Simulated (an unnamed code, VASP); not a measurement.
# B2O3 (Cmc2_1) in two plane-wave programs, part 2 of 2

One calculation is typed for both programs; each brings its own data sets. How far apart do they land? The cell is taken from a series of runs on this material, whose earlier steps may have relaxed, scaled, displaced or heated it; both programs get it as it stands.

VASP 6.6.1 and the unnamed code.

So far: The structure; the unnamed code: single point, PBE0 form with 32.9 % exact exchange.

**3. VASP: single point, PBE0 form with 32.9 % exact exchange**

Level of this step: PBE0 form with an exact-exchange share of 0.329; plane waves and PAW (B, O) (VASP).

The same cell, functional and mesh now go to VASP, with its own data sets.

Lines of VASP's logs that name or quote its potential files are left out.

The run reads the wave functions of an earlier VASP run, which isn't shown here.

INCAR

```
SYSTEM = B2O3
PREC = Accurate
ENCUT = 520
EDIFF = 1E-06
NELM = 100
ISMEAR = 0
SIGMA = 0.01
LREAL = .FALSE.
ALGO = Normal
LHFCALC = .TRUE.
AEXX = 0.329
GGA = PE
LASPH = .TRUE.
NBANDS = 68
PRECFOCK = Fast
LORBIT = 11
LWAVE = .FALSE.
LCHARG = .FALSE.
ISIF = 2
```

POSCAR

```
B2O3
1.0
    0.0000000000     -4.6242502900     -4.1344052200
    7.8261365200      0.0000000000     -4.1344052200
    3.9130682600     -2.3121251450      0.0000000000
B O
8 12
Direct
    0.0540816246      0.3785581534      0.5729658522
    0.5540816246      0.8785581534      0.5729658522
    0.1285581534      0.8040816246      0.0617545920
    0.6285581534      0.3040816246      0.0617545920
    0.4635170818      0.4691226587      0.3918368097
    0.9635170818      0.9691226587      0.3918368097
    0.2191226587      0.2135170818      0.2428837093
    0.7191226587      0.7135170818      0.2428837093
    0.1268822687      0.3721265025      0.2557469711
    0.6268822687      0.8721265025      0.2557469711
    0.1221265025      0.8768822687      0.2462354865
    0.6221265025      0.3768822687      0.2462354865
    0.4605109769      0.1210445324      0.3396509783
    0.9605109769      0.6210445324      0.3396509783
    0.3710445324      0.7105109769      0.9972380030
    0.8710445324      0.2105109769      0.9972380030
    0.0801743706      0.0013808304      0.5789782627
    0.5801743706      0.5013808304      0.5789782627
    0.2513808304      0.3301743706      0.7579113352
    0.7513808304      0.8301743706      0.7579113352
```

KPOINTS

```
Automatic mesh
0
Gamma
1 1 2
0 0 0
```

The projector-augmented-wave data sets are B and O (PBE family, release 64).

Launch:

```sh
$ export OMP_NUM_THREADS=3
$ mpirun -np 1 vasp_std
```

Numbers of over 12 decimals in the logs are rounded to 6 here.

What it wrote:

```text
[banner, memory and clock lines left out]
running    1 mpi-ranks, on    1 nodes
 distrk:  each k-point on    1 cores,    1 groups
 distr:  one band on    1 cores,    1 groups
 Offloading initialized ...    1 GPUs detected
 POSCAR found type information on POSCAR B O
 POSCAR found :  2 types and      20 ions
|                                                                             |
|               ----> ADVICE to this user running VASP <----                  |
|                                                                             |
|     You have a (more or less) 'large supercell' and for larger cells it     |
|     might be more efficient to use real-space projection operators.         |
|     Therefore, try LREAL= Auto in the INCAR file.                           |
|     Mind: For very accurate calculation, you might also keep the            |
|     reciprocal projection scheme (i.e. LREAL=.FALSE.).                      |
|                                                                             |

 LDA part: xc-table for (Slater+PW92), standard interpolation
|                                                                             |
|           W    W    AA    RRRRR   N    N  II  N    N   GGGG   !!!           |
|           W    W   A  A   R    R  NN   N  II  NN   N  G    G  !!!           |
|           W    W  A    A  R    R  N N  N  II  N N  N  G       !!!           |
|           W WW W  AAAAAA  RRRRR   N  N N  II  N  N N  G  GGG   !            |
|           WW  WW  A    A  R   R   N   NN  II  N   NN  G    G                |
|           W    W  A    A  R    R  N    N  II  N    N   GGGG   !!!           |
|                                                                             |
|     Your reciprocal lattice and k-lattice belong to different lattice       |
|     classes:                                                                |
|                                                                             |
|        The reciprocal lattice is base-centered monoclinic,                  |
|        whereas your k-lattice is body-centered orthorhombic.                |
|                                                                             |
|     Results are often still useful ...                                      |
|                                                                             |

 found WAVECAR, reading the header
 POSCAR, INCAR and KPOINTS ok, starting setup
 FFT: planning ... GRIDC
 FFT: planning ... GRID_SOFT
 FFT: planning ... GRID
 reading WAVECAR
 the WAVECAR file was read successfully
 initial charge from wavefunction
 entering main loop
       N       E                     dE             d eps       ncg     rms          rms(c)
DAV:   1    -0.217249085657E+03   -0.21725E+03   -0.39672E+00   308   0.110E+01    0.162E+00
DAV:   2    -0.217302434230E+03   -0.53349E-01   -0.15837E-01   336   0.169E+00    0.113E+00
DAV:   3    -0.217284303662E+03    0.18131E-01   -0.13180E-02   328   0.518E-01    0.644E-01
DAV:   4    -0.217280003428E+03    0.43002E-02   -0.79747E-03   328   0.358E-01    0.375E-01
DAV:   5    -0.217279169765E+03    0.83366E-03   -0.14610E-03   328   0.160E-01    0.220E-01
DAV:   6    -0.217278859610E+03    0.31016E-03   -0.31193E-04   328   0.851E-02    0.123E-01
DAV:   7    -0.217278774215E+03    0.85394E-04   -0.10116E-04   324   0.515E-02    0.668E-02
DAV:   8    -0.217278751954E+03    0.22261E-04   -0.19674E-05   328   0.252E-02    0.375E-02
DAV:   9    -0.217278745062E+03    0.68923E-05   -0.42469E-06   324   0.120E-02    0.218E-02
DAV:  10    -0.217278743177E+03    0.18855E-05   -0.12132E-06   232   0.593E-03    0.129E-02
DAV:  11    -0.217278742750E+03    0.42661E-06   -0.42593E-07   172   0.362E-03
   1 F= -.21727874E+03 E0= -.21727874E+03  d E =-.652567E-25
```

From OUTCAR (step 3):

```text
ion  position               nearest neighbor table
   1  0.054  0.379  0.573-   9 1.38  16 1.50  19 1.51  14 1.51
   2  0.554  0.879  0.573-  10 1.38  15 1.50  20 1.51  13 1.51
   3  0.129  0.804  0.062-  11 1.38  14 1.50  17 1.51  15 1.51
   4  0.629  0.304  0.062-  12 1.38  13 1.50  18 1.51  16 1.51
   5  0.464  0.469  0.392-  12 1.38  19 1.50  15 1.51  18 1.51
   6  0.964  0.969  0.392-  11 1.38  20 1.50  16 1.51  17 1.51
   7  0.219  0.214  0.243-   9 1.38  17 1.50  13 1.51  19 1.51
   8  0.719  0.714  0.243-  10 1.38  18 1.50  14 1.51  20 1.51
   9  0.127  0.372  0.256-   7 1.38   1 1.38
  10  0.627  0.872  0.256-   8 1.38   2 1.38
  11  0.122  0.877  0.246-   6 1.38   3 1.38
  12  0.622  0.377  0.246-   5 1.38   4 1.38
  13  0.461  0.121  0.340-   4 1.50   7 1.51   2 1.51
  14  0.961  0.621  0.340-   3 1.50   8 1.51   1 1.51
  15  0.371  0.711  0.997-   2 1.50   5 1.51   3 1.51
  16  0.871  0.211  0.997-   1 1.50   6 1.51   4 1.51
  17  0.080  0.001  0.579-   7 1.50   3 1.51   6 1.51
  18  0.580  0.501  0.579-   8 1.50   4 1.51   5 1.51
  19  0.251  0.330  0.758-   5 1.50   1 1.51   7 1.51
  20  0.751  0.830  0.758-   6 1.50   2 1.51   8 1.51

  LATTYP: Found a base centered monoclinic cell.
 ALAT       =     9.0902202159
 B/A-ratio  =     0.9096380774
 C/A-ratio  =     0.5000000000
 COS(beta)  =    -0.4824362489

 Subroutine GETGRP returns: Found  2 space group operations
 (whereof  1 operations were pure point group operations)

The static configuration has the point symmetry C_1 .
 The point group associated with its full space group is C_2 .

 Found      2 irreducible k-points:

   k-points           NKPTS =      2   k-points in BZ     NKDIM =      2   number of bands    NBANDS=     68

   dimension x,y,z NGX =    48 NGY =   70 NGZ =   36
   dimension x,y,z NGXF=    96 NGYF=  140 NGZF=   72

   ENCUT  =  520.0 eV  38.22 Ry    6.18 a.u.  11.53 16.46  8.45*2*pi/ulx,y,z

   NELECT =      96.0000    total number of electrons

 k-points in reciprocal lattice and weights: Automatic mesh
   0.00000000  0.00000000  0.00000000       0.500
   0.00000000  0.00000000  0.50000000       0.500

  exchange ACFDT corr.  =         0.00000000  see jH, gK, PRB 81, 115126

 average (electrostatic) potential at core
       1 -25.3540       2 -25.3540       3 -25.3540       4 -25.3540       5 -25.3540
       6 -25.3540       7 -25.3540       8 -25.3540       9 -61.8885      10 -61.8885
      11 -61.8885      12 -61.8885      13 -63.6753      14 -63.6753      15 -63.6754
      16 -63.6754      17 -63.6752      18 -63.6753      19 -63.6753      20 -63.6753

 E-fermi :   0.2253

 k-point     1 :       0.0000    0.0000    0.0000
  band No.  band energies     occupation
    ...
     44      -0.1790      2.00000
     45       0.0039      2.00000
     46       0.0040      2.00000
     47       0.0724      2.00000
     48       0.1531      2.00000
     49      12.7798      0.00000
     50      13.5440      0.00000
     51      13.8747      0.00000
     52      13.8747      0.00000
     53      14.0416      0.00000
    ...

 k-point     2 :       0.0000    0.0000    0.5000
  band No.  band energies     occupation
    ...
     44      -0.1791      2.00000
     45      -0.1790      2.00000
     46      -0.0480      2.00000
     47       0.0039      2.00000
     48       0.0040      2.00000
     49      13.5452      0.00000
     50      13.8747      0.00000
     51      13.8747      0.00000
     52      14.0616      0.00000
     53      14.1930      0.00000
    ...

  Total       -7.4784564     -5.7129950     -2.7205078      0.0287225      0.0000000      0.0000000
  in kB      -80.0793900    -61.1748111    -29.1312257      0.3075610      0.0000000      0.0000000
  external PRESSURE =     -56.7951423 kB  Pullay stress =       0.0000000 kB

  energy-cutoff  :      520.00
  volume of cell :      149.62
      direct lattice vectors                 reciprocal lattice vectors
     0.000000000 -4.624250290 -4.134405220    -0.063888484 -0.108125635 -0.120936380
     7.826136520  0.000000000 -4.134405220     0.063888484  0.108125635 -0.120936380
     3.913068260 -2.312125145  0.000000000     0.127776969 -0.216251270  0.241872760

 POSITION                                       TOTAL-FORCE (eV/Angst)
 -----------------------------------------------------------------------------------
      5.20470     -1.57486     -1.78871        -0.000902      0.014449     -0.000219
      9.11777     -3.88698     -5.92311        -0.000902      0.014449     -0.000219
      6.53450     -0.73727     -3.85591         0.000902     -0.014449     -0.000219
      2.62143     -3.04939     -3.85591         0.000902     -0.014449     -0.000219
      5.20470     -3.04939     -3.85591        -0.000773     -0.014549     -0.000247
      9.11777     -5.36152     -7.99032        -0.000773     -0.014549     -0.000247
      2.62143     -1.57486     -1.78871         0.000773      0.014549     -0.000247
      6.53450     -3.88698     -5.92311         0.000773      0.014549     -0.000247
      3.91307     -1.17805     -2.06310         0.000624     -0.214006      0.133451
      7.82614     -3.49018     -6.19751         0.000624     -0.214006      0.133451
      7.82614     -1.13407     -4.13031        -0.000624      0.214006      0.133451
      3.91307     -3.44620     -4.13031        -0.000624      0.214006      0.133451
      2.27639     -2.91483     -2.40439        -0.070238      0.052784     -0.066549
      6.18946     -5.22696     -6.53879        -0.070238      0.052784     -0.066549
      9.46282     -4.02154     -4.47159         0.070238     -0.052784     -0.066549
      5.54975     -6.33367     -4.47159         0.070238     -0.052784     -0.066549
      2.27639     -1.70942     -0.33718        -0.071032     -0.052526     -0.066436
      6.18946     -4.02154     -4.47159        -0.071032     -0.052526     -0.066436
      5.54975     -2.91483     -2.40438         0.071032      0.052526     -0.066436
      9.46282     -5.22696     -6.53879         0.071032      0.052526     -0.066436
 -----------------------------------------------------------------------------------
    total drift:                               -0.000719     -0.000998     -0.002854

  FREE ENERGIE OF THE ION-ELECTRON SYSTEM (eV)
  ---------------------------------------------------
  free  energy   TOTEN  =      -217.2787427500 eV

  energy  without entropy=     -217.2787427500  energy(sigma->0) =     -217.27874275

 total charge
# of ion       s       p       d       tot
------------------------------------------
    1        0.663   1.308   0.000   1.970
    2        0.663   1.308   0.000   1.970
    3        0.663   1.308   0.000   1.970
    4        0.663   1.308   0.000   1.970
    5        0.663   1.308   0.000   1.970
    6        0.663   1.308   0.000   1.970
    7        0.663   1.308   0.000   1.970
    8        0.663   1.308   0.000   1.970
    9        1.557   3.784   0.000   5.341
   10        1.557   3.784   0.000   5.341
   11        1.557   3.784   0.000   5.341
   12        1.557   3.784   0.000   5.341
   13        1.550   3.750   0.000   5.300
   14        1.550   3.750   0.000   5.300
   15        1.550   3.750   0.000   5.300
   16        1.550   3.750   0.000   5.300
   17        1.550   3.750   0.000   5.300
   18        1.550   3.750   0.000   5.300
   19        1.550   3.750   0.000   5.300
   20        1.550   3.750   0.000   5.300
--------------------------------------------------
tot         23.934  55.596   0.000  79.530
```

The run ends at a pressure of -5.68 GPa, with forces up to 0.25 eV/Å.

**4. Side by side**

Known differences besides the potentials themselves: exact exchange at q = 0 is treated differently, which shows on coarse meshes; VASP keeps PBE cores, the unnamed code makes them for the functional; fixed occupations in the unnamed code, narrow Gaussian smearing in VASP; the cutoff is 420 eV in the unnamed code and 520 eV in VASP; VASP takes a coarser grid for exact exchange (PRECFOCK = Fast). Total energies have different zeros and are not compared.

Compared:

```
              quantity  unnamed   VASP  difference
gap on the k mesh (eV)  12.534  12.627      -0.093
```

Forces on 10 of the 20 atoms, those with the largest forces and the largest differences (eV/Å; atoms numbered as in POSCAR):

```
atom         unnamed x, y, z            VASP x, y, z
  B6    -0.024, 0.004, 0.006   -0.001, -0.015, 0.000
  B7    0.024, -0.004, 0.006     0.001, 0.015, 0.000
  B8    0.024, -0.004, 0.006     0.001, 0.015, 0.000
  O9    0.000, -0.236, 0.150    0.001, -0.214, 0.133
 O10    0.000, -0.236, 0.150    0.001, -0.214, 0.133
 O11     0.000, 0.236, 0.150    -0.001, 0.214, 0.133
 O12     0.000, 0.236, 0.150    -0.001, 0.214, 0.133
 O17  -0.070, -0.055, -0.080  -0.071, -0.053, -0.066
 O19    0.070, 0.055, -0.080    0.071, 0.053, -0.066
 O20    0.070, 0.055, -0.080    0.071, 0.053, -0.066
```

The forces differ by 14 meV/Å r.m.s., which is 18.3 % of the r.m.s. force of 0.077 eV/Å (both taken over all components). A gap on the mesh is an upper bound, since the band edges may lie between its points.

**5. Results**

| Property | Result |
| --- | --- |
| r.m.s. force difference (single point, PBE0 form with 32.9 % exact exchange) | 14 meV/Å |
| difference in gap on the k mesh (single point, PBE0 form with 32.9 % exact exchange) | -0.093 eV |

What this shows: The r.m.s. force difference is 14 meV/Å (single point, PBE0 form with 32.9 % exact exchange), beyond the 12 meV/Å picked in this series as the mark of a large difference. By the marks of this series, far apart in the single point, PBE0 form with 32.9 % exact exchange pair: the r.m.s. force difference, 14 meV/Å and the difference in gap on the k mesh, -0.093 eV. What causes the difference of the single point, PBE0 form with 32.9 % exact exchange pair stays open here. How closely two codes agree says nothing of how well the functional describes the real material.

[Lines on the potential files, build, host, timing and source positions are cut from VASP's logs without a mark.]

[Logs are printed without paths, hosts, clocks, repeated set-up lines and the standing remarks that a program may print on its own settings, such as how far it seeks lower states.]

[Hosts, paths, dates, database ids (printed as entryN), source tags and the programs' standing remarks are cut or masked in the printed files.]

[VASP runs that did not converge can be left out without a line of their own.]
